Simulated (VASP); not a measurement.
# BaAu2 (P6/mmm) in VASP: further runs

BaAu2 is run at these levels: r2SCAN; tasks: single point.

Everything below comes from runs of VASP 6.6.1. Logs are shortened: lines on timing, memory, paths and dates and some standing lists are left out, and cuts for length are marked.

### Step 1. The cell of the first run

It takes space group P6/mmm (No. 191, hexagonal). Conventional cell: a = 4.777 Å, b = 4.777 Å, c = 4.129 Å, α = 90.00°, β = 90.00°, γ = 120.00°. Within 4.5 Å of Ba (site symmetry 6/mmm) lie 12 Au at 3.44 Å and 2 Ba at 4.13 Å. Au (site symmetry -6m2) has 3 Au at 2.76 Å and 6 Ba at 3.44 Å within 3.6 Å.

### Step 2. Single point, r2SCAN

POSCAR reads:

```
BaAu2
1.0
    4.7767125687     -0.0000000029      0.0000000000
   -2.3883562819      4.1367544325      0.0000000000
    0.0000000000      0.0000000000      4.1286085100
Ba Au
1 2
Direct
    0.0000000000      0.0000000000      0.0000000000
    0.3333333333      0.6666666667      0.5000000000
    0.6666666667      0.3333333333      0.5000000000
```

INCAR.step1 reads:

```
  PREC = Accurate
  ENCUT = 520
  ISMEAR = -1
  SIGMA = 0.1
  LREAL = False
  LASPH = True
  NELM = 80
  NBANDS = 23
  GGA = PE
  ALGO = Normal
  EDIFF = 1E-4
  LWAVE = True
  LCHARG = False
```

INCAR.step2 reads:

```
  PREC = Accurate
  ENCUT = 520
  EDIFF = 1E-7
  ISMEAR = -1
  SIGMA = 0.1
  LREAL = False
  LASPH = True
  NELM = 80
  ALGO = Normal
  ISIF = 2
  LWAVE = False
  LCHARG = False
  METAGGA = R2SCAN
  LMIXTAU = True
  NBANDS = 23
  ISTART = 1
```

KPOINTS reads:

```
Automatic mesh
0
Gamma
  8 8 8
```

Potentials or basis: VASP PAW PBE potentials, release 64 (Ba_sv, Au).

On the command line:

```sh
> cat potpaw_PBE.64/Ba_sv/POTCAR potpaw_PBE.64/Au/POTCAR > POTCAR
> cp INCAR.step1 INCAR
> mpirun -np 1 vasp_std > vasp.out
> cp INCAR.step2 INCAR
> mpirun -np 1 vasp_std > vasp.out
```

OUTCAR:

```text
PREC = Accurate
   ENCUT = 520
   EDIFF = 1E-7
   ISMEAR = -1
   LREAL = False
   LASPH = True
   NELM = 80
   ISIF = 2
   METAGGA = R2SCAN
   ISTART = 1

 ion  position               nearest neighbor table
   1  0.000  0.000  0.000-   2 3.44   3 3.44   2 3.44   3 3.44   3 3.44   3 3.44   2 3.44   2 3.44
                             3 3.44   3 3.44   2 3.44   2 3.44
   2  0.333  0.667  0.500-   3 2.76   3 2.76   3 2.76   1 3.44   1 3.44   1 3.44   1 3.44   1 3.44
                             1 3.44
   3  0.667  0.333  0.500-   2 2.76   2 2.76   2 2.76   1 3.44   1 3.44   1 3.44   1 3.44   1 3.44
                             1 3.44

  LATTYP: Found a hexagonal cell.
 ALAT       =     4.7767125687
 C/A-ratio  =     0.8643200634

  Lattice vectors:

 A1 = (   4.7767125687,  -0.0000000029,   0.0000000000)
 A2 = (  -2.3883562819,   4.1367544325,   0.0000000000)
 A3 = (   0.0000000000,   0.0000000000,   4.1286085100)

Analysis of symmetry for initial positions (statically):
=====================================================================
 Subroutine PRICEL returns:
 Original cell was already a primitive cell.

 Routine SETGRP: Setting up the symmetry group for a
 hexagonal supercell.

 Subroutine GETGRP returns: Found 24 space group operations
 (whereof 24 operations were pure point group operations)
 out of a pool of 24 trial point group operations.

The static configuration has the point symmetry D_6h.

Analysis of symmetry for dynamics (positions and initial velocities):
=====================================================================
 Subroutine PRICEL returns:
 Original cell was already a primitive cell.

 Routine SETGRP: Setting up the symmetry group for a
 hexagonal supercell.

 Subroutine GETGRP returns: Found 24 space group operations
 (whereof 24 operations were pure point group operations)
 out of a pool of 24 trial point group operations.

The dynamic configuration has the point symmetry D_6h.

 Subroutine INISYM returns: Found 24 space group operations
 (whereof 24 operations are pure point group operations),
 and found     1 'primitive' translations

----------------------------------------------------------------------------------------

                                     Primitive cell

  volume of cell :      81.5817

  direct lattice vectors                    reciprocal lattice vectors
     4.776712569 -0.000000003  0.000000000     0.209349000  0.120867701  0.000000000
    -2.388356282  4.136754433  0.000000000     0.000000000  0.241735403  0.000000000
     0.000000000  0.000000000  4.128608510     0.000000000  0.000000000  0.242212357

  length of vectors
     4.776712569  4.776712569  4.128608510     0.241735403  0.241735403  0.242212357

  position of ions in fractional coordinates (direct lattice)
     0.000000000  0.000000000  0.000000000
     0.333333333  0.666666667  0.500000000
     0.666666667  0.333333333  0.500000000

  ion indices of the primitive-cell ions
   primitive index   ion index
                 1           1
                 2           2
                 3           3

----------------------------------------------------------------------------------------

 KPOINTS: Automatic mesh

Automatic generation of k-mesh.
 Grid dimensions read from file:
 generate k-points for:    8    8    8

 Generating k-lattice:

  Cartesian coordinates                     Fractional coordinates (reciprocal lattice)
     0.026168625  0.015108463  0.000000000     0.125000000  0.000000000  0.000000000
     0.000000000  0.030216925  0.000000000     0.000000000  0.125000000  0.000000000
     0.000000000  0.000000000  0.030276545     0.000000000  0.000000000  0.125000000

  Length of vectors
     0.030216925  0.030216925  0.030276545

  Shift w.r.t. Gamma in fractional coordinates (k-lattice)
     0.000000000  0.000000000  0.000000000

 Subroutine IBZKPT returns following result:
 ===========================================

 Found     50 irreducible k-points:

 Following reciprocal coordinates:
            Coordinates               Weight
  0.000000  0.000000  0.000000      1.000000
  0.125000 -0.000000  0.000000      6.000000
  0.250000 -0.000000  0.000000      6.000000
  0.375000 -0.000000  0.000000      6.000000
  0.500000 -0.000000  0.000000      3.000000
  0.125000  0.125000  0.000000      6.000000
[... 16 lines left out ...]
  0.250000 -0.000000  0.250000     12.000000
  0.375000 -0.000000  0.250000     12.000000
 [... further k-points ...]
   k-points           NKPTS =     50   k-points in BZ     NKDIM =     50   number of bands    NBANDS=     23
   number of dos      NEDOS =    301   number of ions     NIONS =      3
   total plane-waves  NPLWV =  41472
   dimension x,y,z NGX =    36 NGY =   36 NGZ =   32
   dimension x,y,z NGXF=    72 NGYF=   72 NGZF=   64
   ions per type =               1   2
   NGX,Y,Z   is equivalent  to a cutoff of  12.53, 12.53, 12.89 a.u.
   NGXF,Y,Z  is equivalent  to a cutoff of  25.06, 25.06, 25.77 a.u.
 SYSTEM =  unknown system
   PREC   = accura    normal or accurate (medium, high low for compatibility)
   ISTART =      1    job   : 0-new  1-cont  2-samecut
   ICHARG =      0    charge: 1-file 2-atom 10-const
   ISPIN  =      1    spin polarized calculation?
   LNONCOLLINEAR =      F non collinear calculations
   LSORBIT =      F    spin-orbit coupling
   LASPH  =      T    aspherical Exc in radial PAW
   ENCUT  =  520.0 eV  38.22 Ry    6.18 a.u.   8.88  8.88  7.68*2*pi/ulx,y,z
   NELM   =     80;   NELMIN=  2; NELMDL=  0     # of ELM steps
   EDIFF  = 0.1E-06   stopping-criterion for ELM
   LREAL  =      F    real-space projection
   EDIFFG = 0.1E-05   stopping-criterion for IOM
   NSW    =      0    number of steps for IOM
   IBRION =     -1    ionic relax: 0-MD 1-quasi-New 2-CG
   NFREE  =      0    steps in history (QN), initial steepest desc. (CG)
   ISIF   =      2    stress and relaxation
   ISYM   =      2    0-nonsym 1-usesym 2-fastsym
   POTIM  = 0.5000    time-step for ionic-motion
   TEBEG  =    0.0;   TEEND  =   0.0 temperature during run
   PSTRESS=    0.0 pullay stress
   NELECT =      32.0000    total number of electrons
   NUPDOWN=      -1.0000    fix difference up-down
   EMIN   =  10.00;   EMAX   =-10.00  energy-range for DOS
   EFERMI =   0.00;   METHOD = LEGACY
   ISMEAR =    -1;   SIGMA  =   0.10  broadening in eV -4-tet -1-fermi 0-gaus
   EFERMI_NEDOS =   21; number of points for ismear=-14 and -15
   IALGO  =     38    algorithm
   IMIX   =      4    mixing-type and parameters
     AMIX     =   0.40;   BMIX     =  1.00
     AMIX_MAG =   1.60;   BMIX_MAG =  1.00
  volume/ion in A,a.u.               =      27.19       183.51
  Fermi-wavevector in a.u.,A,eV,Ry     =   1.198378  2.264607 19.539474  1.436111
  Thomas-Fermi vector in A             =   2.334269
   LORBIT       =      0    0 simple, 1 ext, 2 COOP (PROOUT), +10 PAW based schemes
   METAGGA = R2SCAN    functional components
   LHFCALC =     F    Hartree Fock is set to
   AEXX    =    0.0000 exact exchange contribution
   IVDW    =     0    specifies the selected vdW correction
   LEPSILON=     F    determine dielectric tensor
   LRPA    =     F    only Hartree local field effects (RPA)
 non-spin polarized calculation
  energy-cutoff  :      520.00
  volume of cell :       81.58
 maximum number of plane-waves:      2217
 NGX is ok and might be reduce to    36
   NGX = 17   NGY = 17   NGZ = 15

 number of electron      32.0000001 magnetization

 Free energy of the ion-electron system (eV)
  ---------------------------------------------------
  ext. energy  EPLUGINS =         0.00000000
  ---------------------------------------------------
  free energy    TOTEN  =      -130.01016553 eV

  energy without entropy =     -129.98119845  energy(sigma->0) =     -129.99568199

 E-fermi :   5.4089     XC(G=0): -10.7741

 val. band max:        5.3955505361   @ k =   0.2500   0.1250   0.5000
 cond. band min:       5.4719602061   @ k =   0.2500   0.2500   0.1250
 fundamental gap:      0.0764096700
 Fermi energy:         5.4089452071

 k-point     1 :       0.0000    0.0000    0.0000
  band No.  band energies     occupation
      1     -23.7103      2.00000
      2      -8.5056      2.00000
      3      -8.5056      2.00000
      4      -8.3421      2.00000
      5      -1.9346      2.00000
      6      -0.0410      2.00000
[... 15 lines left out ...]
     22      10.5767      0.00000
     23      13.7297      0.00000

 k-point     2 :       0.1250   -0.0000    0.0000
  band No.  band energies     occupation
      1     -23.7080      2.00000
      2      -8.5544      2.00000
      3      -8.5112      2.00000
      4      -8.3425      2.00000
      5      -1.7277      2.00000
      6       0.0264      2.00000
[... 15 lines left out ...]
     22      11.5398      0.00000
     23      12.1690      0.00000

 k-point     3 :       0.2500   -0.0000    0.0000
  band No.  band energies     occupation
      1     -23.7023      2.00000
      2      -8.6652      2.00000
      3      -8.5248      2.00000
      4      -8.3436      2.00000
      5      -1.1993      2.00000
      6      -0.1900      2.00000
[... 15 lines left out ...]
     22      11.0960      0.00000
     23      11.2218      0.00000

 k-point     4 :       0.3750   -0.0000    0.0000
  band No.  band energies     occupation
      1     -23.6966      2.00000
      2      -8.7670      2.00000
      3      -8.5384      2.00000
      4      -8.3450      2.00000
      5      -0.7048      2.00000
      6      -0.4076      2.00000
[... 15 lines left out ...]
     22      10.7254      0.00000
     23      12.4054      0.00000

 k-point     5 :       0.5000   -0.0000    0.0000
  band No.  band energies     occupation
      1     -23.6943      2.00000
      2      -8.8069      2.00000
      3      -8.5441      2.00000
      4      -8.3457      2.00000
      5      -0.7096      2.00000
      6      -0.2639      2.00000
[... 15 lines left out ...]
     22      10.7513      0.00000
     23      12.8295      0.00000

 k-point     6 :       0.1250    0.1250    0.0000
  band No.  band energies     occupation
      1     -23.7039      2.00000
      2      -8.6284      2.00000
      3      -8.5264      2.00000
      4      -8.3433      2.00000
      5      -1.3601      2.00000
      6      -0.0911      2.00000
[... 15 lines left out ...]
     22      11.1202      0.00000
     23      11.6290      0.00000

 k-point     7 :       0.2500    0.1250    0.0000
  band No.  band energies     occupation
      1     -23.6983      2.00000
      2      -8.7208      2.00000
      3      -8.5524      2.00000
      4      -8.3447      2.00000
      5      -0.8247      2.00000
      6      -0.4001      2.00000
[... 353 lines left out ...]
     22      10.9221      0.00000
     23      13.0736      0.00000

 k-point    21 :       0.0000    0.0000    0.2500
  band No.  band energies     occupation
      1     -23.6887      2.00000
      2      -8.7051      2.00000
      3      -8.4706      2.00000
      4      -8.4706      2.00000
      5      -1.3598      2.00000
      6       0.1884      2.00000
[... 15 lines left out ...]
     22       9.6045      0.00000
     23      12.5059      0.00000

 k-point    22 :       0.1250   -0.0000    0.2500
  band No.  band energies     occupation
      1     -23.6867      2.00000
      2      -8.6964      2.00000
      3      -8.5073      2.00000
      4      -8.4790      2.00000
      5      -1.2835      2.00000
      6       0.1243      2.00000
[... 15 lines left out ...]
     22       9.9946      0.00000
     23      11.8469      0.00000

 k-point    23 :       0.2500   -0.0000    0.2500
  band No.  band energies     occupation
      1     -23.6819      2.00000
      2      -8.6801      2.00000
      3      -8.5886      2.00000
      4      -8.4990      2.00000
      5      -1.0855      2.00000
      6      -0.0821      2.00000
[... 15 lines left out ...]
     22      11.2457      0.00000
     23      12.7126      0.00000

 k-point    24 :       0.3750   -0.0000    0.2500
  band No.  band energies     occupation
      1     -23.6772      2.00000
      2      -8.6995      2.00000
      3      -8.6312      2.00000
      4      -8.5188      2.00000
      5      -0.8203      2.00000
      6      -0.3150      2.00000
[... 15 lines left out ...]
     22      11.6136      0.00000
     23      12.6679      0.00000

 [... further k-points ...]
[... 5 lines left out ...]
  --------------------------------------------------------------------------------------
  -------------------------------------------------------------------------------------
  Total        1.7458553      1.7458553      1.2316282     -0.0000000     -0.0000000      0.0000000
  in kB       34.2867464     34.2867464     24.1878720     -0.0000000     -0.0000000      0.0000000
  external PRESSURE =      30.9204549 kB  Pullay stress =       0.0000000 kB

 VOLUME and BASIS-vectors are now :
 -----------------------------------------------------------------------------
  energy-cutoff  :      520.00
  volume of cell :       81.58
      direct lattice vectors                 reciprocal lattice vectors
     4.776712569 -0.000000003  0.000000000     0.209349000  0.120867701  0.000000000
    -2.388356282  4.136754433  0.000000000     0.000000000  0.241735403  0.000000000
     0.000000000  0.000000000  4.128608510     0.000000000  0.000000000  0.242212357

 POSITION                                       TOTAL-FORCE (eV/Angst)
 -----------------------------------------------------------------------------------
      0.00000      0.00000      0.00000         0.000000     -0.000000     -0.000000
      0.00000      2.75784      2.06430         0.000000     -0.000000      0.000000
      2.38836      1.37892      2.06430        -0.000000      0.000000     -0.000000
 -----------------------------------------------------------------------------------
    total drift:                                0.000000     -0.000000     -0.000000

  FREE ENERGIE OF THE ION-ELECTRON SYSTEM (eV)
  ---------------------------------------------------
  free  energy   TOTEN  =      -130.0101655287 eV

  energy  without entropy=     -129.9811984491  energy(sigma->0) =     -129.99568199
```

Wall time 4.9 min (1 thread of Oxide Virtual Turin-like, shared host); peak memory 0.23 GiB.

Results:

| Quantity | Value |
| --- | --- |
| Free energy | -130.0102 eV |
| Pressure | 3.1 GPa |
| Band gap on the k mesh | zero (bands 16 and 17 overlap by 1.84 eV) |

Stress tensor (GPa, compression positive):
```
3.43 0.00 0.00
0.00 3.43 0.00
0.00 0.00 2.42
```

Levels at points of the mesh, in eV from the Fermi level:
```tsv
k point	band 12	band 13	band 14	band 15	band 16	band 17	band 18	band 19	band 20	band 21
(0.00, 0.00, 0.00)	-4.50	-4.15	-3.85	-3.85	1.02	1.02	1.88	3.17	3.92	5.17
(0.50, 0.00, 0.00)	-4.15	-3.60	-3.53	-3.29	-2.14	1.92	1.98	2.56	4.59	4.71
(0.00, 0.00, 0.50)	-3.78	-3.66	-3.66	-3.55	-1.86	3.63	3.63	3.97	3.97	4.44
(0.50, 0.00, 0.50)	-3.84	-3.66	-3.23	-2.45	-1.74	-0.02	0.35	1.50	5.18	5.78
```

Caveat: the cell stands under pressure; the PAW data sets were made with another functional, which shifts forces and pressure a little; spin-orbit coupling is left out, which moves the levels of the heavy elements.

### Step 3. Single point, r2SCAN

This run uses another cell than the first one, of 27.76 Å³/atom.

POSCAR reads:

```
BaAu2
1.0
    4.8096564505      0.0000000029      0.0000000000
   -2.4048282277      4.1652846681      0.0000000000
    0.0000000000      0.0000000000      4.1570825700
Ba Au
1 2
Direct
    0.0000000000      0.0000000000      0.0000000000
    0.3333333333      0.6666666667      0.5000000000
    0.6666666667      0.3333333333      0.5000000000
```

INCAR.step1 reads:

```
SYSTEM = BaAu2
  PREC = Accurate
  ENCUT = 520
  ISMEAR = -1
  SIGMA = 0.1
  LREAL = .FALSE.
  LASPH = .TRUE.
  NELM = 60
  NBANDS = 23
  GGA = PE
  ALGO = Normal
  EDIFF = 1E-4
  LWAVE = .TRUE.
  LCHARG = .FALSE.
```

INCAR.step2 reads:

```
SYSTEM = BaAu2
  PREC = Accurate
  ENCUT = 520
  EDIFF = 1E-7
  ISMEAR = -1
  SIGMA = 0.1
  LREAL = .FALSE.
  LASPH = .TRUE.
  NELM = 60
  ALGO = Normal
  ISIF = 2
  LWAVE = .FALSE.
  LCHARG = .TRUE.
  METAGGA = R2SCAN
  LMIXTAU = .TRUE.
  LELF = .TRUE.
  LVHAR = .TRUE.
  NBANDS = 23
  ISTART = 1
```

KPOINTS reads:

```
Automatic mesh
0
G
  8 8 8
  0 0 0
```

Potentials or basis: VASP PAW PBE potentials, release 64 (Ba_sv, Au).

On the command line:

```sh
> cat potpaw_PBE.64/Ba_sv/POTCAR potpaw_PBE.64/Au/POTCAR > POTCAR
> cp INCAR.step1 INCAR
> mpirun -np 1 vasp_std > vasp.out
> cp INCAR.step2 INCAR
> mpirun -np 1 vasp_std > vasp.out
```

Wall time 3.9 min (1 thread of Oxide Virtual Turin-like, shared host); peak memory 0.23 GiB.

It converged, with:

| Item | Value |
| --- | --- |
| Free energy | -130.0359 eV |
| Pressure | 1.7 GPa |
| Band gap on the k mesh | zero (bands 16 and 17 overlap by 1.85 eV) |

Stress tensor (GPa, compression positive):
```
1.84 0.00 0.00
0.00 1.84 0.00
0.00 0.00 1.44
```

Levels at points of the mesh, in eV from the Fermi level:
```
           k point  band 14  band 15  band 16  band 17  band 18  band 19
(0.00, 0.00, 0.00)    -3.80    -3.80     1.04     1.04     1.88     3.06
(0.50, 0.00, 0.00)    -3.50    -3.26    -2.16     1.89     1.95     2.54
(0.00, 0.00, 0.50)    -3.63    -3.52    -1.82     3.57     3.57     3.91
(0.50, 0.00, 0.50)    -3.20    -2.44    -1.76     0.02     0.38     1.47
```

Caveat: the PAW data sets were made with another functional, which shifts forces and pressure a little; spin-orbit coupling is left out, which moves the levels of the heavy elements.

### Step 4. Single point, r2SCAN

This run uses another cell than the first one, of 28.33 Å³/atom.

POSCAR reads:

```
BaAu2
1.0
    4.8421551189      0.0000000000      0.0000000000
   -2.4210775594      4.1934293420      0.0000000000
    0.0000000000      0.0000000000      4.1851718202
Ba Au
1 2
Direct
    0.0000000000      0.0000000000      0.0000000000
    0.3333333333      0.6666666667      0.5000000000
    0.6666666667      0.3333333333      0.5000000000
```

INCAR.step1 reads:

```
PREC = Accurate
ENCUT = 520
ISMEAR = -1
SIGMA = 0.1
LREAL = F
LASPH = T
NELM = 80
NBANDS = 23
GGA = PE
ALGO = Normal
EDIFF = 1E-4
LWAVE = T
LCHARG = F
```

INCAR.step2 reads:

```
PREC = Accurate
ENCUT = 520
EDIFF = 1E-7
ISMEAR = -1
SIGMA = 0.1
LREAL = F
LASPH = T
NELM = 80
ALGO = Normal
ISIF = 2
LWAVE = F
LCHARG = F
METAGGA = R2SCAN
LMIXTAU = T
NBANDS = 23
ISTART = 1
```

KPOINTS reads:

```
Automatic mesh
0
Gamma
  8 8 8
```

On the command line:

```sh
> cat potpaw_PBE.64/Ba_sv/POTCAR potpaw_PBE.64/Au/POTCAR > POTCAR
> cp INCAR.step1 INCAR
> mpirun -np 1 vasp_std > vasp.out
> cp INCAR.step2 INCAR
> mpirun -np 1 vasp_std > vasp.out
```

Run time: 4.2 min. Hardware: 1 thread of Oxide Virtual Turin-like, shared host; peak memory 0.23 GiB.

The run converged. Its results:

```
Free energy            : -130.0477 eV
Pressure               : 0.5 GPa
Band gap on the k mesh : zero (bands 16 and 17 overlap by 1.85 eV)
```

Stress tensor (GPa, compression positive):
```
0.43 0.00 0.00
0.00 0.43 0.00
0.00 0.00 0.57
```

Levels at points of the mesh, in eV from the Fermi level:
```tsv
k point	band 14	band 15	band 16	band 17	band 18	band 19
(0.00, 0.00, 0.00)	-3.76	-3.76	1.05	1.05	1.87	2.96
(0.50, 0.00, 0.00)	-3.47	-3.23	-2.17	1.86	1.93	2.52
(0.00, 0.00, 0.50)	-3.60	-3.50	-1.77	3.51	3.51	3.86
(0.50, 0.00, 0.50)	-3.18	-2.44	-1.77	0.06	0.41	1.44
```

Caveat: the PAW data sets were made with another functional, which shifts forces and pressure a little; spin-orbit coupling is left out, which moves the levels of the heavy elements.

### Step 5. Overview

| cell | gap on the mesh (eV) | pressure (GPa) |
| --- | --- | --- |
| a = 4.777, b = 4.777, c = 4.129 Å, angles 90.0, 90.0, 120.0°, 3 atoms | none | 3.1 |
| a = 4.810, b = 4.810, c = 4.157 Å, angles 90.0, 90.0, 120.0°, 3 atoms | none | 1.7 |
| a = 4.842, b = 4.842, c = 4.185 Å, angles 90.0, 90.0, 120.0°, 3 atoms | none | 0.5 |

Alike in all rows: task single point; level r2SCAN; potentials or basis VASP PAW PBE potentials, release 64 (Ba_sv, Au); no spin polarisation; k mesh 8 × 8 × 8; cutoff (eV) 520; smearing fermi-dirac 0.1 eV.

Caveats: the PAW data sets were made with another functional, which shifts forces and pressure a little; spin-orbit coupling is left out, which moves the levels of the heavy elements; the cell stands under pressure (at least some runs).

Absolute energies hang on the potentials; compare differences alone.

The gap in the log of VASP goes by the Fermi energy; the results here count the filled bands.